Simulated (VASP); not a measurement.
# BW2 (I4/mcm) in VASP: a series of runs

The runs below take BW2 through single point, with PBEsol.

Everything below comes from runs of VASP 6.6.1. Logs are shortened: lines on timing, memory, paths and dates and some standing lists are left out, and cuts for length are marked.

### 1 The cell of the first run

Symmetry: I4/mcm, No. 140, tetragonal system. Conventional cell: a = 5.446 Å, b = 5.446 Å, c = 4.673 Å, α = 90.00°, β = 90.00°, γ = 90.00°. B (site symmetry 422) has 8 W at 2.34 Å and 2 B at 2.34 Å within 3.1 Å. Within 3.1 Å of W (site symmetry m2m) lie 4 B at 2.34 Å and 11 W at 2.62 to 2.98 Å.

### 2 Single point, PBEsol (11.55 Å³/atom)

INCAR reads:

```
PREC = Accurate
ENCUT = 500
EDIFF = 1E-6
ISMEAR = 0
SIGMA = 0.15
LREAL = False
LASPH = True
NELM = 120
ALGO = Normal
ISIF = 2
LWAVE = False
LCHARG = False
GGA = PS
NBANDS = 40
GGA_COMPAT = False
```

KPOINTS reads:

```
Automatic mesh
0
Gamma
  12 12 12
```

POSCAR reads:

```
BW2
1.0
   -2.7230556480      2.7230556480      2.3366722969
    2.7230556480     -2.7230556480      2.3366722969
    2.7230556480      2.7230556480     -2.3366722969
B W
2 4
Direct
    0.2500000000      0.2500000000      0.0000000000
    0.7500000000      0.7500000000      0.0000000000
    0.6699250788      0.1699250788      0.8398501576
    0.1699250788      0.3300749212      0.5000000000
    0.3300749212      0.8300749212      0.1601498424
    0.8300749212      0.6699250788      0.5000000000
```

Potentials or basis: VASP PAW PBE potentials, release 64 (B, W_sv).

Launch:

```sh
$ cat potpaw_PBE.64/B/POTCAR potpaw_PBE.64/W_sv/POTCAR > POTCAR
$ mpirun -np 1 vasp_std > vasp.out
```

OUTCAR:

```text
PREC = Accurate
   ENCUT = 500
   EDIFF = 1E-6
   ISMEAR = 0
   LREAL = False
   LASPH = True
   NELM = 120
   ISIF = 2
   GGA = PS

 ion  position               nearest neighbor table
   1  0.250  0.250  0.000-   6 2.34   5 2.34   3 2.34   4 2.34   5 2.34   4 2.34   6 2.34   3 2.34

   2  0.750  0.750  0.000-   5 2.34   4 2.34   3 2.34   5 2.34   6 2.34   6 2.34   3 2.34   4 2.34

   3  0.670  0.170  0.840-   1 2.34   2 2.34   1 2.34   2 2.34   5 2.62   5 2.64   5 2.64   4 2.86
                             6 2.86   6 2.86   4 2.86   6 2.98   4 2.98   4 2.98   6 2.98
   4  0.170  0.330  0.500-   2 2.34   1 2.34   1 2.34   2 2.34   6 2.62   6 2.64   6 2.64   5 2.86
                             5 2.86   3 2.86   3 2.86   3 2.98   3 2.98   5 2.98   5 2.98
   5  0.330  0.830  0.160-   1 2.34   2 2.34   1 2.34   2 2.34   3 2.62   3 2.64   3 2.64   4 2.86
                             6 2.86   6 2.86   4 2.86   4 2.98   6 2.98   4 2.98   6 2.98
   6  0.830  0.670  0.500-   1 2.34   2 2.34   2 2.34   1 2.34   4 2.62   4 2.64   4 2.64   3 2.86
                             5 2.86   5 2.86   3 2.86   3 2.98   3 2.98   5 2.98   5 2.98

  LATTYP: Found a body centered tetragonal cell.
 ALAT       =     5.4461112960
 C/A-ratio  =     0.8581067003

  Lattice vectors:

 A1 = (  -2.7230556480,   2.7230556480,   2.3366722969)
 A2 = (   2.7230556480,  -2.7230556480,   2.3366722969)
 A3 = (   2.7230556480,   2.7230556480,  -2.3366722969)

Analysis of symmetry for initial positions (statically):
=====================================================================
 Subroutine PRICEL returns:
 Original cell was already a primitive cell.

 Routine SETGRP: Setting up the symmetry group for a
 body centered tetragonal supercell.

 Subroutine GETGRP returns: Found 16 space group operations
 (whereof  8 operations were pure point group operations)
 out of a pool of 16 trial point group operations.

The static configuration has the point symmetry C_4h.
 The point group associated with its full space group is D_4h.

Analysis of symmetry for dynamics (positions and initial velocities):
=====================================================================
 Subroutine PRICEL returns:
 Original cell was already a primitive cell.

 Routine SETGRP: Setting up the symmetry group for a
 body centered tetragonal supercell.

 Subroutine GETGRP returns: Found 16 space group operations
 (whereof  8 operations were pure point group operations)
 out of a pool of 16 trial point group operations.

The dynamic configuration has the point symmetry C_4h.
 The point group associated with its full space group is D_4h.

 Subroutine INISYM returns: Found 16 space group operations
 (whereof  8 operations are pure point group operations),
 and found     1 'primitive' translations

----------------------------------------------------------------------------------------

                                     Primitive cell

  volume of cell :      69.3060

  direct lattice vectors                    reciprocal lattice vectors
    -2.723055648  2.723055648  2.336672297     0.000000000  0.183617254  0.213979513
     2.723055648 -2.723055648  2.336672297     0.183617254  0.000000000  0.213979513
     2.723055648  2.723055648 -2.336672297     0.183617254  0.183617254  0.000000000

  length of vectors
     4.504453524  4.504453524  4.504453524     0.281961926  0.281961926  0.259674011

  position of ions in fractional coordinates (direct lattice)
     0.250000000  0.250000000  0.000000000
     0.750000000  0.750000000  0.000000000
     0.669925079  0.169925079  0.839850158
     0.169925079  0.330074921  0.500000000
     0.330074921  0.830074921  0.160149842
     0.830074921  0.669925079  0.500000000

  ion indices of the primitive-cell ions
   primitive index   ion index
                 1           1
                 2           2
                 3           3
                 4           4
                 5           5
                 6           6

----------------------------------------------------------------------------------------

 KPOINTS: Automatic mesh

Automatic generation of k-mesh.
 Grid dimensions read from file:
 generate k-points for:   12   12   12

 Generating k-lattice:

  Cartesian coordinates                     Fractional coordinates (reciprocal lattice)
     0.000000000  0.015301438  0.017831626     0.083333333 -0.000000000  0.000000000
     0.015301438  0.000000000  0.017831626    -0.000000000  0.083333333  0.000000000
     0.015301438  0.015301438  0.000000000     0.000000000  0.000000000  0.083333333

  Length of vectors
     0.023496827  0.023496827  0.021639501

  Shift w.r.t. Gamma in fractional coordinates (k-lattice)
     0.000000000  0.000000000  0.000000000

 Subroutine IBZKPT returns following result:
 ===========================================

 Found    163 irreducible k-points:

 Following reciprocal coordinates:
            Coordinates               Weight
  0.000000  0.000000  0.000000      1.000000
  0.083333 -0.000000  0.000000      8.000000
  0.166667  0.000000  0.000000      8.000000
  0.250000  0.000000 -0.000000      8.000000
  0.333333  0.000000  0.000000      8.000000
  0.416667  0.000000 -0.000000      8.000000
[... 16 lines left out ...]
  0.500000  0.166667  0.000000     16.000000
 -0.416667  0.166667  0.000000     16.000000
 [... further k-points ...]
   k-points           NKPTS =    163   k-points in BZ     NKDIM =    163   number of bands    NBANDS=     40
   number of dos      NEDOS =    301   number of ions     NIONS =      6
   total plane-waves  NPLWV =  46656
   dimension x,y,z NGX =    36 NGY =   36 NGZ =   36
   dimension x,y,z NGXF=    72 NGYF=   72 NGZF=   72
   ions per type =               2   4
   NGX,Y,Z   is equivalent  to a cutoff of  13.29, 13.29, 13.29 a.u.
   NGXF,Y,Z  is equivalent  to a cutoff of  26.57, 26.57, 26.57 a.u.
 SYSTEM =  unknown system
   PREC   = accura    normal or accurate (medium, high low for compatibility)
   ISTART =      0    job   : 0-new  1-cont  2-samecut
   ICHARG =      2    charge: 1-file 2-atom 10-const
   ISPIN  =      1    spin polarized calculation?
   LNONCOLLINEAR =      F non collinear calculations
   LSORBIT =      F    spin-orbit coupling
   LASPH  =      T    aspherical Exc in radial PAW
   ENCUT  =  500.0 eV  36.75 Ry    6.06 a.u.   8.21  8.21  8.21*2*pi/ulx,y,z
   NELM   =    120;   NELMIN=  2; NELMDL= -5     # of ELM steps
   EDIFF  = 0.1E-05   stopping-criterion for ELM
   LREAL  =      F    real-space projection
   EDIFFG = 0.1E-04   stopping-criterion for IOM
   NSW    =      0    number of steps for IOM
   IBRION =     -1    ionic relax: 0-MD 1-quasi-New 2-CG
   NFREE  =      0    steps in history (QN), initial steepest desc. (CG)
   ISIF   =      2    stress and relaxation
   ISYM   =      2    0-nonsym 1-usesym 2-fastsym
   POTIM  = 0.5000    time-step for ionic-motion
   TEBEG  =    0.0;   TEEND  =   0.0 temperature during run
   PSTRESS=    0.0 pullay stress
   NELECT =      62.0000    total number of electrons
   NUPDOWN=      -1.0000    fix difference up-down
   EMIN   =  10.00;   EMAX   =-10.00  energy-range for DOS
   EFERMI =   0.00;   METHOD = LEGACY
   ISMEAR =     0;   SIGMA  =   0.15  broadening in eV -4-tet -1-fermi 0-gaus
   EFERMI_NEDOS =   21; number of points for ismear=-14 and -15
   IALGO  =     38    algorithm
   IMIX   =      4    mixing-type and parameters
     AMIX     =   0.40;   BMIX     =  1.00
     AMIX_MAG =   1.60;   BMIX_MAG =  1.00
  volume/ion in A,a.u.               =      11.55        77.95
  Fermi-wavevector in a.u.,A,eV,Ry     =   1.577424  2.980899 33.854922  2.488267
  Thomas-Fermi vector in A             =   2.678108
   LORBIT       =      0    0 simple, 1 ext, 2 COOP (PROOUT), +10 PAW based schemes
   GGA     = PS    functional components
   LHFCALC =     F    Hartree Fock is set to
   AEXX    =    0.0000 exact exchange contribution
   IVDW    =     0    specifies the selected vdW correction
   LEPSILON=     F    determine dielectric tensor
   LRPA    =     F    only Hartree local field effects (RPA)
 non-spin polarized calculation
 Gauss-broadening in eV      SIGMA  =   0.15
  energy-cutoff  :      500.00
  volume of cell :       69.31
 maximum number of plane-waves:      1778
 NGX is ok and might be reduce to    36
   NGX = 17   NGY = 17   NGZ = 17

 number of electron      62.0000000 magnetization

 Free energy of the ion-electron system (eV)
  ---------------------------------------------------
  ext. energy  EPLUGINS =         0.00000000
  ---------------------------------------------------
  free energy    TOTEN  =       -70.88243942 eV

  energy without entropy =      -70.84621330  energy(sigma->0) =      -70.86432636

 E-fermi :  12.1999     XC(G=0): -14.1008

 val. band max:       12.1991139717   @ k =  -0.1667   0.1667   0.0833
 cond. band min:      12.2063424531   @ k =  -0.1667   0.5000   0.1667
 fundamental gap:      0.0072284814
 Fermi energy:        12.1999177777

 k-point     1 :       0.0000    0.0000    0.0000
  band No.  band energies     occupation
      1     -61.8541      2.00000
      2     -61.7406      2.00000
      3     -61.6510      2.00000
      4     -61.6510      2.00000
      5     -26.5625      2.00000
      6     -26.4977      2.00000
[... 32 lines left out ...]
     39      18.1916      0.00000
     40      18.4853      0.00000

 k-point     2 :       0.0833   -0.0000    0.0000
  band No.  band energies     occupation
      1     -61.8504      2.00000
      2     -61.7400      2.00000
      3     -61.6536      2.00000
      4     -61.6528      2.00000
      5     -26.5801      2.00000
      6     -26.5213      2.00000
[... 32 lines left out ...]
     39      17.9442      0.00000
     40      18.4244      0.00000

 k-point     3 :       0.1667    0.0000    0.0000
  band No.  band energies     occupation
      1     -61.8397      2.00000
      2     -61.7382      2.00000
      3     -61.6611      2.00000
      4     -61.6579      2.00000
      5     -26.6193      2.00000
      6     -26.5672      2.00000
[... 32 lines left out ...]
     39      17.4723      0.00000
     40      18.0921      0.00000

 k-point     4 :       0.2500    0.0000   -0.0000
  band No.  band energies     occupation
      1     -61.8231      2.00000
      2     -61.7356      2.00000
      3     -61.6729      2.00000
      4     -61.6658      2.00000
      5     -26.6583      2.00000
      6     -26.6166      2.00000
[... 32 lines left out ...]
     39      17.0480      0.00000
     40      17.6434      0.00000
[... 772 lines left out ...]
     39      16.4444      0.00000
     40      16.8783      0.00000

 k-point    23 :       0.5000    0.1667    0.0000
  band No.  band energies     occupation
      1     -61.7804      2.00000
      2     -61.7387      2.00000
      3     -61.7023      2.00000
      4     -61.6766      2.00000
      5     -26.7042      2.00000
      6     -26.5955      2.00000
[... 32 lines left out ...]
     39      16.4342      0.00000
     40      16.8769      0.00000

 k-point    24 :      -0.4167    0.1667    0.0000
  band No.  band energies     occupation
      1     -61.8018      2.00000
      2     -61.7388      2.00000
      3     -61.6902      2.00000
      4     -61.6669      2.00000
      5     -26.6684      2.00000
      6     -26.5873      2.00000
[... 32 lines left out ...]
     39      16.6705      0.00000
     40      17.1783      0.00000

 [... further k-points ...]

------------------------ aborting loop because EDIFF is reached ----------------------------------------

  FORCE on cell =-STRESS in cart. coord.  units (eV):
  Direction    XX          YY          ZZ          XY          YZ          ZX
  --------------------------------------------------------------------------------------
  -------------------------------------------------------------------------------------
  Total        8.6170910      8.6170910      8.7093083      0.0000000      0.0000000     -0.0000000
  in kB      199.2050878    199.2050878    201.3369156      0.0000000      0.0000000     -0.0000000
  external PRESSURE =     199.9156971 kB  Pullay stress =       0.0000000 kB

 VOLUME and BASIS-vectors are now :
 -----------------------------------------------------------------------------
  energy-cutoff  :      500.00
  volume of cell :       69.31
      direct lattice vectors                 reciprocal lattice vectors
    -2.723055648  2.723055648  2.336672297     0.000000000  0.183617254  0.213979513
     2.723055648 -2.723055648  2.336672297     0.183617254  0.000000000  0.213979513
     2.723055648  2.723055648 -2.336672297     0.183617254  0.183617254  0.000000000

 POSITION                                       TOTAL-FORCE (eV/Angst)
 -----------------------------------------------------------------------------------
      0.00000      0.00000      1.16834        -0.000000     -0.000000     -0.000000
      0.00000      0.00000      3.50501        -0.000000     -0.000000     -0.000000
      0.92543      3.64849      0.00000        -0.056498     -0.056498     -0.000000
      1.79762      0.92543      0.00000         0.056498     -0.056498     -0.000000
      1.79762     -0.92543      2.33667         0.056498      0.056498     -0.000000
      0.92543      1.79762      2.33667        -0.056498      0.056498      0.000000
 -----------------------------------------------------------------------------------
    total drift:                                0.000000      0.000000     -0.000000

  FREE ENERGIE OF THE ION-ELECTRON SYSTEM (eV)
  ---------------------------------------------------
  free  energy   TOTEN  =       -70.8824394247 eV

  energy  without entropy=      -70.8462132996  energy(sigma->0) =      -70.86432636
```

Wall time 11 min (1 thread of Oxide Virtual Turin-like, shared host); peak memory 0.39 GiB.

Results:

| Item | Value |
| --- | --- |
| Free energy | -70.8824 eV |
| Pressure | 20.0 GPa |
| Largest force | 0.080 eV/Å |
| Band gap on the k mesh | zero (bands 31 and 32 overlap by 1.25 eV) |

Forces on the atoms (eV/Å):
```
B    0.000  0.000  0.000
B    0.000  0.000  0.000
W   -0.056 -0.056  0.000
W    0.056 -0.056  0.000
W    0.056  0.056  0.000
W   -0.056  0.056  0.000
```

Levels at points of the mesh, in eV from the Fermi level:
```tsv
k point	band 28	band 29	band 30	band 31	band 32	band 33	band 34	band 35
(0.00, 0.00, 0.00)	-2.83	-1.69	-1.27	0.03	0.86	0.86	1.51	2.61
(0.50, 0.00, 0.00)	-3.10	-1.72	-1.72	0.30	0.30	2.10	2.10	2.74
(0.50, 0.50, 0.00)	-2.31	-1.41	-0.63	-0.51	0.35	0.44	0.70	3.03
(0.50, 0.50, 0.50)	-2.04	-2.04	-1.93	-1.22	-0.03	-0.03	0.23	1.43
```

Caveat: the cell stands under pressure; the PAW data sets were made with another functional, which shifts forces and pressure a little; spin-orbit coupling is left out, which moves the levels of the heavy elements.

(Part 1 of 2 ends here.)
